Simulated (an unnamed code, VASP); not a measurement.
# BaSi2: VASP beside the unnamed code

Aim: how closely do two programs agree when they are given the same cell, functional and k mesh? The cell is taken from a series of runs on this material, whose earlier steps may have relaxed, scaled, displaced or heated it; both programs get it as it stands.

Method: plane waves, with VASP 6.6.1 beside it; single point at PBEsol, in the unnamed code.

**1. Set-up**

It takes space group P-3m1 (No. 164, trigonal). The conventional cell has a = 4.047 Å, b = 4.047 Å, c = 5.330 Å, α = 90.00°, β = 90.00°, γ = 120.00°. Nearest to Ba lie 12 Si at 3.28 to 3.82 Å. Nearest to Si lie 3 Si at 2.45 Å and 6 Ba at 3.28 to 3.82 Å. Farther neighbours are not listed.

Coordinates:

```cif
data_structure
_symmetry_space_group_name_H-M 'P 1'
_symmetry_Int_Tables_number 1
_cell_length_a 4.0470
_cell_length_b 4.0470
_cell_length_c 5.3300
_cell_angle_alpha 90.000
_cell_angle_beta 90.000
_cell_angle_gamma 120.000
_cell_volume 75.60
loop_
_atom_site_label
_atom_site_type_symbol
_atom_site_fract_x
_atom_site_fract_y
_atom_site_fract_z
_atom_site_occupancy
Ba1 Ba 0.00000 0.00000 0.00000 1
Si2 Si 0.66667 0.33333 0.56800 1
Si3 Si 0.33333 0.66667 0.43200 1
```

**2. VASP: single point, PBEsol**

A single point gives forces, pressure and levels at one fixed geometry, so differences don't come from the geometry; what else differs is listed under the comparison.

Lines of VASP's logs that name or quote its potential files are left out.

File INCAR:

```
SYSTEM = BaSi2
PREC = Accurate
ENCUT = 520
EDIFF = 1E-06
NELM = 100
ISMEAR = 0
SIGMA = 0.05
LREAL = .FALSE.
ALGO = Normal
GGA = PS
NBANDS = 15
LORBIT = 11
LWAVE = .FALSE.
LCHARG = .FALSE.
KPAR = 2
ISIF = 2
```

File POSCAR:

```
BaSi2
1.0
    4.0470000000      0.0000000000      0.0000000000
   -2.0235000000      3.5048048091      0.0000000000
    0.0000000000      0.0000000000      5.3300000000
Ba Si
1 2
Direct
    0.0000000000      0.0000000000      0.0000000000
    0.6666666667      0.3333333333      0.5680000000
    0.3333333333      0.6666666667      0.4320000000
```

File KPOINTS:

```
Automatic mesh
0
Gamma
6 6 4
0 0 0
```

Potentials, in the order of the species: Ba_sv_GW and Si_GW (PBE family, release 64).

Command:

```
$ mpirun -np 2 vasp_std
```

Numbers of over 12 decimals in the logs are rounded to 6 here.

The log of the run:

```text
[banner, memory and clock lines left out]
running    2 mpi-ranks, on    1 nodes
 distrk:  each k-point on    1 cores,    2 groups
 distr:  one band on    1 cores,    1 groups

 POSCAR found type information on POSCAR BaSi
 POSCAR found :  2 types and       3 ions
|                                                                             |
|               ----> ADVICE to this user running VASP <----                  |
|                                                                             |
|     You enforced a specific xc type in the INCAR file but a different       |
|     [... a line on the potential file left out ...]
|     I HOPE YOU KNOW WHAT YOU ARE DOING!                                     |
|                                                                             |

 LDA part: xc-table for (Slater+PW92), standard interpolation
 POSCAR, INCAR and KPOINTS ok, starting setup
 FFT: planning ... GRIDC
 FFT: planning ... GRID_SOFT
 FFT: planning ... GRID
 WAVECAR not read
 entering main loop
       N       E                     dE             d eps       ncg     rms          rms(c)
DAV:   1     0.136373423266E+03    0.13637E+03   -0.66283E+03   720   0.106E+03
DAV:   2     0.920597408558E+00   -0.13545E+03   -0.12998E+03  1028   0.324E+02
DAV:   3    -0.160377614980E+02   -0.16958E+02   -0.16224E+02  1240   0.109E+02
DAV:   4    -0.166753273264E+02   -0.63757E+00   -0.63362E+00  1163   0.214E+01
DAV:   5    -0.166887259943E+02   -0.13399E-01   -0.13390E-01  1207   0.379E+00    0.404E+00
DAV:   6    -0.163561421247E+02    0.33258E+00   -0.48822E-01  1022   0.334E+00    0.210E+00
DAV:   7    -0.162917393171E+02    0.64403E-01   -0.39200E-01  1202   0.322E+00    0.839E-01
DAV:   8    -0.162883775131E+02    0.33618E-02   -0.31211E-02  1053   0.122E+00    0.586E-01
DAV:   9    -0.162880029956E+02    0.37452E-03   -0.25809E-03  1251   0.439E-01    0.706E-02
DAV:  10    -0.162877474106E+02    0.25558E-03   -0.56562E-04   973   0.125E-01    0.320E-02
DAV:  11    -0.162877482117E+02   -0.80111E-06   -0.18942E-04  1189   0.804E-02    0.256E-02
DAV:  12    -0.162877460241E+02    0.21876E-05   -0.70562E-06  1017   0.223E-02    0.108E-02
DAV:  13    -0.162877454349E+02    0.58928E-06   -0.18874E-06   781   0.891E-03
   1 F= -.16287745E+02 E0= -.16286338E+02  d E =-.281446E-02
```

From OUTCAR (step 2):

```text
ion  position               nearest neighbor table
   1  0.000  0.000  0.000-
   2  0.667  0.333  0.568-   3 2.45   3 2.45   3 2.45
   3  0.333  0.667  0.432-   2 2.45   2 2.45   2 2.45

  LATTYP: Found a hexagonal cell.
 ALAT       =     4.0470000000
 C/A-ratio  =     1.3170249568

 Subroutine GETGRP returns: Found 12 space group operations
 (whereof 12 operations were pure point group operations)

The static configuration has the point symmetry D_3d.

 Found     24 irreducible k-points:

   k-points           NKPTS =     24   k-points in BZ     NKDIM =     24   number of bands    NBANDS=     15

   dimension x,y,z NGX =    30 NGY =   30 NGZ =   40
   dimension x,y,z NGXF=    60 NGYF=   60 NGZF=   80

   ENCUT  =  520.0 eV  38.22 Ry    6.18 a.u.   7.52  7.52  9.91*2*pi/ulx,y,z

   NELECT =      18.0000    total number of electrons

 k-points in reciprocal lattice and weights: Automatic mesh
   0.00000000  0.00000000  0.00000000       0.007
   0.16666667 -0.00000000  0.00000000       0.042
   0.33333333  0.00000000  0.00000000       0.042
   0.50000000 -0.00000000  0.00000000       0.021
   0.16666667  0.16666667  0.00000000       0.042
   0.33333333  0.16666667  0.00000000       0.083
   0.33333333  0.33333333  0.00000000       0.014
   0.00000000  0.00000000  0.25000000       0.014
   0.16666667 -0.00000000  0.25000000       0.042
[...]
0.33333333  0.16666667  0.50000000       0.083
   0.33333333  0.33333333  0.50000000       0.014

 average (electrostatic) potential at core
       1 -79.9764       2 -66.4830       3 -66.4830

 E-fermi :   6.1462

 k-point     1 :       0.0000    0.0000    0.0000
  band No.  band energies     occupation
    ...
      5      -4.6029      2.00000
      6       3.3247      2.00000
      7       4.5956      2.00000
      8       4.5956      2.00000
      9       5.0350      2.00000
     10       6.6786      0.00000
     11       8.3229      0.00000
     12       8.3229      0.00000
     13       9.6514      0.00000
     14       9.6515      0.00000
    ...

 k-point     2 :       0.1667   -0.0000    0.0000
  band No.  band energies     occupation
    ...
      5      -4.2071      2.00000
      6       2.3202      2.00000
      7       3.7705      2.00000
      8       4.2888      2.00000
      9       5.5371      2.00000
     10       7.1316      0.00000
     11       8.5850      0.00000
     12       8.6410      0.00000
     13       8.9390      0.00000
     14       9.1208      0.00000
    ...

 k-point     3 :       0.3333    0.0000    0.0000
  band No.  band energies     occupation
    ...
      5      -3.2497      2.00000
      6       0.2767      2.00000
      7       3.2862      2.00000
      8       3.8105      2.00000
      9       5.6657      2.00000
     10       6.6647      0.00000
     11       7.6838      0.00000
     12       8.5387      0.00000
     13       9.0442      0.00000
     14      10.8229      0.00000
    ...

  Total       -0.4414068     -0.4414068     -1.0336588      0.0000000      0.0000000      0.0000000
  in kB       -9.3546035     -9.3546035    -21.9060228      0.0000000      0.0000000      0.0000000
  external PRESSURE =     -13.5384099 kB  Pullay stress =       0.0000000 kB

  energy-cutoff  :      520.00
  volume of cell :       75.60
      direct lattice vectors                 reciprocal lattice vectors
     4.047000000  0.000000000  0.000000000     0.247096615  0.142661297  0.000000000
    -2.023500000  3.504804809  0.000000000     0.000000000  0.285322594  0.000000000
     0.000000000  0.000000000  5.330000000     0.000000000  0.000000000  0.187617261

 POSITION                                       TOTAL-FORCE (eV/Angst)
 -----------------------------------------------------------------------------------
      0.00000      0.00000      0.00000         0.000000      0.000000      0.000000
      2.02350      1.16827      3.02744        -0.000000      0.000000     -0.281299
     -0.00000      2.33654      2.30256         0.000000     -0.000000      0.281299
 -----------------------------------------------------------------------------------
    total drift:                                0.000000     -0.000000      0.000000

  FREE ENERGIE OF THE ION-ELECTRON SYSTEM (eV)
  ---------------------------------------------------
  free  energy   TOTEN  =       -16.2877454349 eV

  energy  without entropy=      -16.2849309768  energy(sigma->0) =      -16.28633821

 total charge
# of ion       s       p       d       f       tot
--------------------------------------------------
    1        1.820   4.478   0.184   0.014   6.496
    2        0.768   0.844   0.046   0.000   1.657
    3        0.768   0.844   0.046   0.000   1.657
--------------------------------------------------
tot          3.355   6.165   0.276   0.014   9.810

[... 3 further parts left out ...]
```

The run ends at a pressure of -1.35 GPa, with forces up to 0.28 eV/Å.

**3. The unnamed code: single point, PBEsol**

The unnamed code runs on its default PAW (the set named soft_2) files.

The same cell, functional, mesh and smearing now go to the unnamed code, which takes its cutoff from its data sets.

File input.yaml:

```yaml
crystal:
  lattice:
    - [4.047, 0.0, 0.0]
    - [-2.0235, 3.5048048091, 0.0]
    - [0.0, 0.0, 5.33]
  atoms:
    - { symbol: Ba, position: [0.0, 0.0, 0.0] }
    - { symbol: Si, position: [0.6666666667, 0.3333333333, 0.568] }
    - { symbol: Si, position: [0.3333333333, 0.6666666667, 0.432] }
hamiltonian:
  xc: pbesol
  pseudopotentials: { kind: paw }
kpoints:
  mp_grid: { grid: [6, 6, 4] }
scf:
  occupations: { method: gaussian, width: 0.05 }
  n_extra_bands: 4
output:
  forces: true
  stress: true
  eigenvalues: true
```

Command:

```
$ dft run input.yaml --threads 2 --pin off --max-ram 4608MiB --backend cpu --events-out ev --progress --plain --runs-dir out
```

The log of the run:

```text
scf.n_extra_bands = 4 over 9 filled bands (N_el = 18.0): the run solves 13 bands
Engine: dft, aarch64-unknown-linux-gnu
Pseudopotentials: kind: paw
Pseudopotential: Ba, paw, valence charge 10, recommended cutoff 420 eV (normal), Ba.paw
Pseudopotential: Si, paw, valence charge 4, recommended cutoff 420 eV (normal), Si.paw
Functional definition: PBEsol
  exchange = pbesol_x
  correlation = pbesol_c
Crystal: 3 atoms, lattice volume = 75.600 Å³
Basis set: ecut = 420 eV, 1457 PW (Γ), exchange–correlation on 60×60×72 points (8 copies of the dense FFT grid, shifted against one another)
Bands: 13, of which v1, the nominal top of the filled ones, is band 9 counted from 1 (8 counted from 0)
Symmetry: 12 space group operations
Space group: P-3m1 (ITA 164), of the structure as read, at distance tolerance 4.2e-5 Å
k-points: 24 of 144
Non-local potential: Ba, projectors of the file, l = 0: 3, l = 1: 2, l = 2: 2, l = 3: 2
Non-local potential: Si, projectors of the file, l = 0: 2, l = 1: 2, l = 2: 2
PAW form: soft (Blöchl's): semilocal exchange-correlation on the pseudo side does not see the compensation charge
PAW frozen core: Ba, regenerated for the run's functional, and the local potential with it (the file was generated under x = pbe(κ = 0.804, μ = 0.219515), c = pbe(β = 0.066725))
PAW frozen core: Si, regenerated for the run's functional, and the local potential with it (the file was generated under x = pbe(κ = 0.804, μ = 0.219515), c = pbe(β = 0.066725))
PAW one-centre angular grid: Ba, 194 points (default); XC on 64 Gauss nodes
PAW one-centre angular grid: Si, 110 points (default); XC on 64 Gauss nodes
Initial density: superposition of atomic densities (neutral atoms: chi_scale 0, normalization atom), corrected by the library's trained network
Initial wavefunctions: pseudopotential atomic-orbital guess
Functional: x = pbesol(κ = 0.804, μ = 0.123457), c = pbesol(β = 0.046)
SCF iter   1: F=—  HF=-7106.898354 eV  |F-HF|=—  |Δ(HF+E_count)|=         —  Δρ=3.91e-3  dr2=2.33e-2  ethr=1.77e-3  ⟨swp⟩=7.0  Hψ=2283  notcnv=0
preconditioner: auto → Kerker (q_TF=auto, 2.148 Å⁻¹)  [metal: Δε(μ)=0.047 eV  Ē_g=9.843 eV  σ=0.050 eV  W_gap=0.49  n_scr=20 (ndim 8)  ℏωp=17.1 eV  f_vac=0.000  D(μ)=2.14/eV (n_scr^D=20)]
SCF iter   2: F=—  HF=-7106.893974 eV  |F-HF|=—  |Δ(HF+E_count)|=   4.38e-3  Δρ=2.40e-3  dr2=9.06e-3  ethr=1.30e-4  ⟨swp⟩=1.4  Hψ=515  notcnv=0
SCF iter   3: F=—  HF=-7106.891774 eV  |F-HF|=—  |Δ(HF+E_count)|=   2.20e-3  Δρ=2.93e-4  dr2=4.61e-5  ethr=5.04e-5  ⟨swp⟩=2.1  Hψ=417  notcnv=0
SCF iter   4: F=—  HF=-7106.891763 eV  |F-HF|=—  |Δ(HF+E_count)|=   1.05e-5  Δρ=1.08e-4  dr2=9.32e-6  ethr=2.56e-7  ⟨swp⟩=2.5  Hψ=480  notcnv=0
SCF iter   5: F=—  HF=-7106.891767 eV  |F-HF|=—  |Δ(HF+E_count)|=   3.35e-6  Δρ=1.86e-5  dr2=2.74e-7  ethr=5.18e-8  ⟨swp⟩=2.0  Hψ=411  notcnv=0
SCF iter   6: F=-7106.891767 eV  HF=-7106.891767 eV  |F-HF|=1.79e-9  |Δ(HF+E_count)|=   1.49e-7  Δρ=2.41e-6  dr2=4.47e-9  ethr=5.56e-10  ⟨swp⟩=6.0  Hψ=1746  notcnv=0
SCF 1 converged in 6 iterations: F = -7106.891767 eV  dr2 = 4.47e-9
  greatest PAW one-centre occupation: 0.955 electrons in one spin orbital (limit 2), on the Ba atom at site 0 (counted from 0), in its partial waves of l = 0
SCF converged after 6 iterations
Free energy (F): -7106.891767 eV
Harris-Foulkes:  -7106.891767 eV  (|F-HF|=1.79e-9)
Internal energy: -7106.888923 eV  (E = F + TS)
E sigma→0 (E₀):  -7106.890345 eV
Entropy (-TS):   -0.002844 eV (-0.948 meV/atom)
Fermi energy:    8.619742 eV
--- Per-component energies (eV) ---
  E_band       = -20.148402
  E_kinetic    = 249.071557
  E_local      = -288.416076  (includes V_loc(G=0)·N_el)
  E_nonlocal   = 110.004772
  E_hartree    = 90.391580
  E_xc         = -276.787122
  E_vxc        = -230.085865  (∫ρ·V_xc dr)
  E_paw        = -6137.968255  (= ΣΔE_a)
  E_vpaw       = -41.506457  (= ΣTr[D̂ρ^β])
  E_aug_tail   = 0.000011  (compensation charges beyond the density's cutoff)
  E_ewald      = -853.399945
  E_core_change = 0.214554  (= ΣΔE_core)
  E_smearing   = -0.002844  (= −TS)
  E_closure    = 0.000000  (closes the sum)
  Σ components = -7106.891767   (vs F -7106.891767, Δ=0.00e0)
--- Forces (eV/Å), atoms counted from 1 ---
  atom   1  Ba     0.00000000    -0.00000000     0.00000000
  atom   2  Si    -0.00000000     0.00000000    -0.28007763
  atom   3  Si     0.00000000    -0.00000000     0.28007763
  max |Σ_I F_I| component: 5.55e-17 eV/Å
--- Stress (GPa, compression-positive) ---
       -0.960517       0.000000      -0.000000
        0.000000      -0.960517      -0.000000
       -0.000000       0.000000      -2.197810
  P = ⅓ Tr σ = -1.3729 GPa (-13.729 kbar)
--- Band table (eV; the first three rows and the last of 24) ---
  k-point 0: bands = [... 5 lower, 5.7970, 7.0688, 7.0688, 7.5090, 9.1516, 10.7953, 10.7953, 12.1231]
  k-point 1: bands = [... 5 lower, 4.7753, 7.1718, 7.1718, 8.5109, 9.2810, 10.0992, 10.0992, 11.5012]
  k-point 2: bands = [... 5 lower, 4.0085, 7.2918, 7.2918, 9.2040, 9.6554, 9.6554, 9.9792, 10.6001]
  k-point 23: bands = [... 5 lower, 0.6976, 4.8088, 7.3496, 7.3496, 10.5393, 11.8205, 11.8205, 12.7488]
```

Run time: 1.3 s. Hardware: 2 threads of Arm Neoverse V2, shared host; peak memory 0.34 GiB.

The run ends at a pressure of -1.37 GPa, with forces up to 0.28 eV/Å.

**4. Comparison**

Known differences besides the potentials themselves: the cutoff is 420 eV in the unnamed code and 520 eV in VASP; the unnamed code makes its cores anew for this functional, VASP keeps those of its PBE data sets; VASP leaves aspherical gradient terms in its spheres out (LASPH is not set), the unnamed code keeps them. Total energies have different zeros and are not compared.

Both answers:

```tsv
quantity	unnamed code	VASP	difference
pressure (GPa)	-1.37	-1.35	-0.02
```

Forces (eV/Å; atoms numbered as in POSCAR):

```tsv
atom	unnamed code x, y, z	VASP x, y, z
Ba1	0.000, 0.000, 0.000	0.000, 0.000, 0.000
Si2	0.000, 0.000, -0.280	0.000, 0.000, -0.281
Si3	0.000, 0.000, 0.280	0.000, 0.000, 0.281
```

The forces differ by 0.6 meV/Å r.m.s., which is 0.4 % of the r.m.s. force of 0.13 eV/Å (both taken over all components). The unnamed code's pressure holds a Pulay correction of 0.01 GPa; VASP's holds none.

**5. Summary of results**

* r.m.s. force difference (single point, PBEsol): 0.58 meV/Å

**Reading.** The r.m.s. force difference is 0.58 meV/Å (single point, PBEsol), within the 12 meV/Å picked in this series as the mark of a large difference. Such differences can come from data sets, numerical settings and the points named under the comparisons, not from the functional's error against experiment.

[Lines on the potential files, build, host, timing and source positions are cut from VASP's logs without a mark.]

[Logs are printed without paths, hosts, clocks, repeated set-up lines and the standing remarks that a program may print on its own settings, such as how far it seeks lower states.]

[Hosts, paths, dates, database ids (printed as entryN), source tags and the programs' standing remarks are cut or masked in the printed files.]
